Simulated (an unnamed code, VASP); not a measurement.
# MnSb in two plane-wave programs, part 2 of 2

Aim: how closely do two programs agree when they are given the same cell, functional and k mesh?

VASP 6.6.1 and the unnamed code.

So far: The starting structure; the unnamed code: relaxation of cell and atoms, r2SCAN.

## (3) VASP: relaxation of cell and atoms, r2SCAN

Level of this step: r2SCAN, spin-polarised from a ferromagnetic start; plane waves and PAW (Mn_pv, Sb) (VASP).

The same cell, functional, mesh and smearing now go to VASP, with its own data sets and cutoff.

Lines of VASP's logs that name or quote its potential files are left out.

INCAR reads:

```
SYSTEM = MnSb
PREC = Accurate
ENCUT = 520
EDIFF = 1E-06
NELM = 100
ISMEAR = -1
SIGMA = 0.05
LREAL = .FALSE.
ALGO = Normal
METAGGA = R2SCAN
LASPH = .TRUE.
NBANDS = 26
ISPIN = 2
MAGMOM = 4 4 0 0
LMAXMIX = 4
LORBIT = 11
LWAVE = .FALSE.
LCHARG = .FALSE.
KPAR = 2
IBRION = 2
NSW = 60
ISIF = 3
EDIFFG = -0.01
```

POSCAR reads:

```
MnSb
1.0
    4.1200000000      0.0000000000      0.0000000000
   -2.0600000000      3.5680246636      0.0000000000
    0.0000000000      0.0000000000      5.7950000000
Mn Sb
2 2
Direct
    0.0000000000      0.0000000000      0.0000000000
    0.0000000000      0.0000000000      0.5000000000
    0.3333333333      0.6666666667      0.2500000000
    0.6666666667      0.3333333333      0.7500000000
```

KPOINTS reads:

```
Automatic mesh
0
Gamma
6 6 4
0 0 0
```

Potentials, in the order of the species: Mn_pv and Sb (PBE family, release 64).

Command:

```
$ mpirun -np 2 vasp_std
```

Numbers of over 12 decimals in the logs are rounded to 6 here.

Log:

```text
[banner, memory and clock lines left out]
running    2 mpi-ranks, on    1 nodes
 distrk:  each k-point on    1 cores,    2 groups
 distr:  one band on    1 cores,    1 groups

 POSCAR found type information on POSCAR MnSb
 POSCAR found :  2 types and       4 ions
|                                                                             |
|               ----> ADVICE to this user running VASP <----                  |
|                                                                             |
|     You enforced a specific xc type in the INCAR file but a different       |
|     [... a line on the potential file left out ...]
|     I HOPE YOU KNOW WHAT YOU ARE DOING!                                     |
|                                                                             |

 LDA part: xc-table for (None), standard interpolation
 POSCAR, INCAR and KPOINTS ok, starting setup
 FFT: planning ... GRIDC
 FFT: planning ... GRID_SOFT
 FFT: planning ... GRID
 WAVECAR not read
 entering main loop
       N       E                     dE             d eps       ncg     rms          rms(c)
DAV:   1     0.268412027766E+03    0.26841E+03   -0.19921E+04  2480   0.145E+03
DAV:   2    -0.705092570571E+02   -0.33892E+03   -0.32793E+03  2244   0.396E+02
DAV:   3    -0.884605967456E+02   -0.17951E+02   -0.17447E+02  2618   0.994E+01
DAV:   4    -0.888627601597E+02   -0.40216E+00   -0.40076E+00  2424   0.143E+01
DAV:   5    -0.888710214803E+02   -0.82613E-02   -0.82605E-02  2544   0.241E+00    0.148E+01
DAV:   6    -0.832197571522E+02    0.56513E+01   -0.31517E+01  2350   0.617E+01    0.185E+01
DAV:   7    -0.817572309517E+02    0.14625E+01   -0.63326E+00  2306   0.297E+01    0.622E+00
DAV:   8    -0.819615690136E+02   -0.20434E+00   -0.52075E-01  2448   0.477E+00    0.375E+00
DAV:   9    -0.819432995271E+02    0.18269E-01   -0.20855E-01  2400   0.392E+00    0.174E+00
DAV:  10    -0.819765852371E+02   -0.33286E-01   -0.36620E-02  2346   0.173E+00    0.840E-01
DAV:  11    -0.819837592109E+02   -0.71740E-02   -0.12040E-02  2484   0.864E-01    0.264E-01
DAV:  12    -0.819840329632E+02   -0.27375E-03   -0.11324E-03  2454   0.215E-01    0.967E-02
DAV:  13    -0.819840142229E+02    0.18740E-04   -0.15555E-04  2434   0.781E-02    0.484E-02
DAV:  14    -0.819840644097E+02   -0.50187E-04   -0.41994E-05  2292   0.532E-02    0.289E-02
DAV:  15    -0.819840788697E+02   -0.14460E-04   -0.42594E-06  2310   0.148E-02    0.860E-03
DAV:  16    -0.819840809439E+02   -0.20742E-05   -0.76170E-07  1222   0.754E-03    0.380E-03
DAV:  17    -0.819840802778E+02    0.66610E-06   -0.27309E-07  1148   0.334E-03
   1 F= -.81984080E+02 E0= -.81977753E+02  d E =-.819841E+02  mag=     7.2977
[...]
2 F= -.81986980E+02 E0= -.81981053E+02  d E =-.289941E-02  mag=     7.3155
[...]
3 F= -.81986971E+02 E0= -.81981078E+02  d E =-.289044E-02  mag=     7.3177
[...]
4 F= -.81988004E+02 E0= -.81982538E+02  d E =-.103308E-02  mag=     7.3064
 trial-energy change:   -0.001033  1 .order   -0.000964   -0.001500   -0.000428
 step:   1.3036(harm=  1.4386)  dis= 0.00000  next Energy=   -81.988063 (dE=-0.109E-02)
 bond charge predicted
       N       E                     dE             d eps       ncg     rms          rms(c)
DAV:   1    -0.819887957597E+02   -0.79238E-03   -0.19376E-02  2252   0.124E+00    0.247E-01
DAV:   2    -0.819881985835E+02    0.59718E-03   -0.27430E-03  2326   0.664E-01    0.222E-01
DAV:   3    -0.819881387342E+02    0.59849E-04   -0.33951E-04  2384   0.227E-01    0.666E-02
DAV:   4    -0.819881038972E+02    0.34837E-04   -0.12408E-04  2428   0.683E-02    0.314E-02
DAV:   5    -0.819881162732E+02   -0.12376E-04   -0.37233E-05  2340   0.675E-02    0.140E-02
DAV:   6    -0.819881015254E+02    0.14748E-04   -0.34352E-06  1784   0.138E-02    0.713E-03
DAV:   7    -0.819880954057E+02    0.61198E-05   -0.48262E-07  1102   0.593E-03    0.281E-03
DAV:   8    -0.819880927386E+02    0.26671E-05   -0.11419E-07  1098   0.281E-03    0.115E-03
DAV:   9    -0.819880918450E+02    0.89358E-06   -0.41160E-08  1098   0.171E-03
   5 F= -.81988092E+02 E0= -.81982704E+02  d E =-.112112E-02  mag=     7.3036
 curvature:  -0.85 expect dE=-0.466E-04 dE for cont linesearch -0.605E-05
 trial: gam=-0.11498 g(F)=  0.252E-47 g(S)=  0.552E-04 ort = 0.117E-03 (trialstep = 0.108E+01)
 search vector abs. value=  0.536E-04
 reached required accuracy - stopping structural energy minimisation
```

Hardware: 2 MPI ranks of Intel Xeon 6975P-C (Granite Rapids), shared host.

From OUTCAR (step 3):

```text
ion  position               nearest neighbor table
   1  0.000  0.000  0.000-   3 2.79   4 2.79   4 2.79   3 2.79   4 2.79   3 2.79   2 2.90   2 2.90

  LATTYP: Found a hexagonal cell.
 ALAT       =     4.1200000000
 C/A-ratio  =     1.4065533981

 Subroutine GETGRP returns: Found 24 space group operations
 (whereof 12 operations were pure point group operations)

The static configuration has the point symmetry D_3d.
 The point group associated with its full space group is D_6h.

 Found     21 irreducible k-points:

   k-points           NKPTS =     21   k-points in BZ     NKDIM =     21   number of bands    NBANDS=     26

   dimension x,y,z NGX =    32 NGY =   32 NGZ =   48
   dimension x,y,z NGXF=    64 NGYF=   64 NGZF=   96

   ENCUT  =  520.0 eV  38.22 Ry    6.18 a.u.   7.66  7.66 10.77*2*pi/ulx,y,z

   NELECT =      36.0000    total number of electrons

 k-points in reciprocal lattice and weights: Automatic mesh
   0.00000000  0.00000000  0.00000000       0.007
   0.16666667  0.00000000  0.00000000       0.042
   0.33333333  0.00000000  0.00000000       0.042
   0.50000000  0.00000000  0.00000000       0.021
   0.16666667  0.16666667  0.00000000       0.042
   0.33333333  0.16666667  0.00000000       0.083
   0.33333333  0.33333333  0.00000000       0.014
   0.00000000  0.00000000  0.25000000       0.014
   0.16666667  0.00000000  0.25000000       0.083
[...]
0.33333333  0.16666667  0.50000000       0.083
   0.33333333  0.33333333  0.50000000       0.014

 average (electrostatic) potential at core
       1 -72.5582       2 -72.5582       3 -89.7979       4 -89.7979

 E-fermi :   7.8821

 spin component 1
 k-point     1 :       0.0000    0.0000    0.0000
  band No.  band energies     occupation
    ...
     15       4.3034      1.00000
     16       4.3034      1.00000
     17       4.9933      1.00000
     18       4.9933      1.00000
     19       6.3951      1.00000
     20       8.1826      0.00245
     21       8.1827      0.00244
     22       9.7789      0.00000
     23       9.7789      0.00000
     24      10.6106      0.00000
    ...

 k-point     2 :       0.1667    0.0000    0.0000
  band No.  band energies     occupation
    ...
     17       4.9492      1.00000
     18       4.9919      1.00000
     19       6.2885      1.00000
     20       6.3221      1.00000
     21       7.2635      1.00000
     22       8.6114      0.00000
     23      10.3069      0.00000
     24      10.3147      0.00000
     25      12.1265      0.00000
     26      13.0471      0.00000

 k-point     3 :       0.3333    0.0000    0.0000
  band No.  band energies     occupation
    ...
     18       4.8857      1.00000
     19       4.9892      1.00000
     20       5.9762      1.00000
     21       6.0161      1.00000
     22       7.1089      1.00000
     23       8.8837      0.00000
     24      10.6496      0.00000
     25      11.4472      0.00000
     26      12.7418      0.00000

 k-point     4 :       0.5000    0.0000    0.0000
  band No.  band energies     occupation
    ...
     18       4.8460      1.00000
     19       4.9880      1.00000
     20       5.0322      1.00000
     21       5.3312      1.00000
     22       6.2682      1.00000
     23       8.0587      0.02838
     24      10.7238      0.00000
     25      11.1975      0.00000
     26      12.3281      0.00000

 k-point     5 :       0.1667    0.1667    0.0000
  band No.  band energies     occupation
    ...
     17       4.9042      1.00000
     18       4.9857      1.00000
     19       4.9859      1.00000
     20       5.8721      1.00000
     21       6.1712      1.00000
     22       8.8330      0.00000
     23       8.9799      0.00000
     24       9.4672      0.00000
     25      11.5534      0.00000
     26      12.8940      0.00000

 k-point     6 :       0.3333    0.1667    0.0000
  band No.  band energies     occupation
    ...
     18       4.8772      1.00000
     19       4.9857      1.00000
     20       5.0839      1.00000
     21       5.7882      1.00000
     22       7.2665      1.00000
     23       8.0510      0.03294
     24       8.9640      0.00000
     25      10.5943      0.00000
     26      12.4602      0.00000

  Total       -0.0389421     -0.0389421     -0.0392494      0.0000000     -0.0000000      0.0000000
  in kB       -0.7273228     -0.7273228     -0.7330624      0.0000000     -0.0000000      0.0000000
  external PRESSURE =      -0.7292360 kB  Pullay stress =       0.0000000 kB

  energy-cutoff  :      520.00
  volume of cell :       85.78
      direct lattice vectors                 reciprocal lattice vectors
     4.151421441 -0.000000000  0.000000000     0.240881350  0.139072912 -0.000000000
    -2.075710721  3.595236430 -0.000000000     0.000000000  0.278145824 -0.000000000
     0.000000000  0.000000000  5.747492691     0.000000000  0.000000000  0.173988912

 POSITION                                       TOTAL-FORCE (eV/Angst)
 -----------------------------------------------------------------------------------
     -0.00000      0.00000      0.00000         0.000000      0.000000     -0.000000
      0.00000      0.00000      2.87375         0.000000      0.000000     -0.000000
     -0.00000      2.39682      1.43687         0.000000      0.000000      0.000000
      2.07571      1.19841      4.31062        -0.000000     -0.000000      0.000000
 -----------------------------------------------------------------------------------
    total drift:                                0.000000     -0.000000      0.000000

  FREE ENERGIE OF THE ION-ELECTRON SYSTEM (eV)
  ---------------------------------------------------
  free  energy   TOTEN  =       -81.9880918450 eV

  energy  without entropy=      -81.9773155132  energy(sigma->0) =      -81.98270368

 reached required accuracy - stopping structural energy minimisation

 total charge
# of ion       s       p       d       tot
------------------------------------------
    1        0.292   6.224   4.980  11.496
    2        0.292   6.224   4.980  11.496
    3        1.126   1.312   0.040   2.478
    4        1.126   1.312   0.040   2.478
--------------------------------------------------
tot          2.837  15.072  10.038  27.948

 magnetization (x)
# of ion       s       p       d       tot
------------------------------------------
    1        0.039   0.033   3.721   3.794
    2        0.039   0.033   3.721   3.794
    3        0.012  -0.203   0.004  -0.186
    4        0.012  -0.203   0.004  -0.186
--------------------------------------------------
tot          0.103  -0.338   7.451   7.215

[... 6 further parts left out ...]
```

CONTCAR:

```
MnSb
   1.00000000000000
     4.1514214413367752   -0.0000000000000000    0.0000000000000000
    -2.0757107206683876    3.5952364300213553   -0.0000000000000000
     0.0000000000000000    0.0000000000000000    5.7474926914727753
  Mn              Sb
     2     2
Direct
     0.0000000000000000    0.0000000000000000    0.0000000000000000
     0.0000000000000000    0.0000000000000000    0.5000000000000000
     0.3333333332999970    0.6666666667000030    0.2500000000000000
     0.6666666667000030    0.3333333332999970    0.7500000000000000
```

The magnetic state follows from one typed start and may not be the lowest. The k-mesh is coarse for a metal. The run keeps the 24 symmetry operations of its start, so it cannot find a distortion of lower symmetry.

## (4) Side by side

Known differences besides the PAW data sets themselves: VASP keeps PBE cores, the unnamed code makes them for the functional; both relaxations stop at a tolerance, which leaves soft axes loose, and VASP keeps its plane-wave basis; the data sets hold 60 valence electrons in the unnamed code (default PAW (the set named soft_2) files) and 36 in VASP; the cutoff is 500 eV in the unnamed code and 520 eV in VASP; the unnamed code adds a Pulay correction to the stress that steers its cell, VASP none; site moments are counted in spheres of each program's own size. Total energies have different zeros and are not compared.

Compared:

| quantity | unnamed code | VASP | difference |
| --- | --- | --- | --- |
| volume (Å³) | 85.60 | 85.78 | -0.21 % |
| edge a after relaxation, in the typed setting (Å) | 4.148 | 4.151 | -0.09 % |
| edge c after relaxation, in the typed setting (Å) | 5.746 | 5.747 | -0.03 % |
| total moment (μB) | 7.30 | 7.30 | 0.00 |
| moment on Mn1 (μB) | 3.83 | 3.79 | +0.03 |
| moment on Mn2 (μB) | 3.83 | 3.79 | +0.03 |
| moment on Sb3 (μB) | -0.17 | -0.19 | +0.01 |
| moment on Sb4 (μB) | -0.17 | -0.19 | +0.01 |

The walks stopped with -0.01 GPa left in the unnamed code and -0.07 GPa in VASP; each walk ends within a tolerance, so the volume difference is uncertain by about these residues over the bulk modulus, most in soft cells.

## (5) What came out

| Item | Value |
| --- | --- |
| difference in volume (relaxation of cell and atoms, r2SCAN) | -0.21 % |

In words: The difference in volume is -0.21 % (relaxation of cell and atoms, r2SCAN), within the 1.2 % picked in this series as the mark of a large difference, as far as the stopping tolerances let one tell. Differences of this kind measure data sets and numerical settings, not the functional's error against experiment.

[Lines on the potential files, build, host, timing and source positions are cut from VASP's logs without a mark.]

[Logs are printed without paths, hosts, clocks, repeated set-up lines and the standing remarks that a program may print on its own settings, such as how far it seeks lower states.]

[Hosts, paths, dates, database ids (printed as entryN), source tags and the programs' standing remarks are cut or masked in the printed files.]
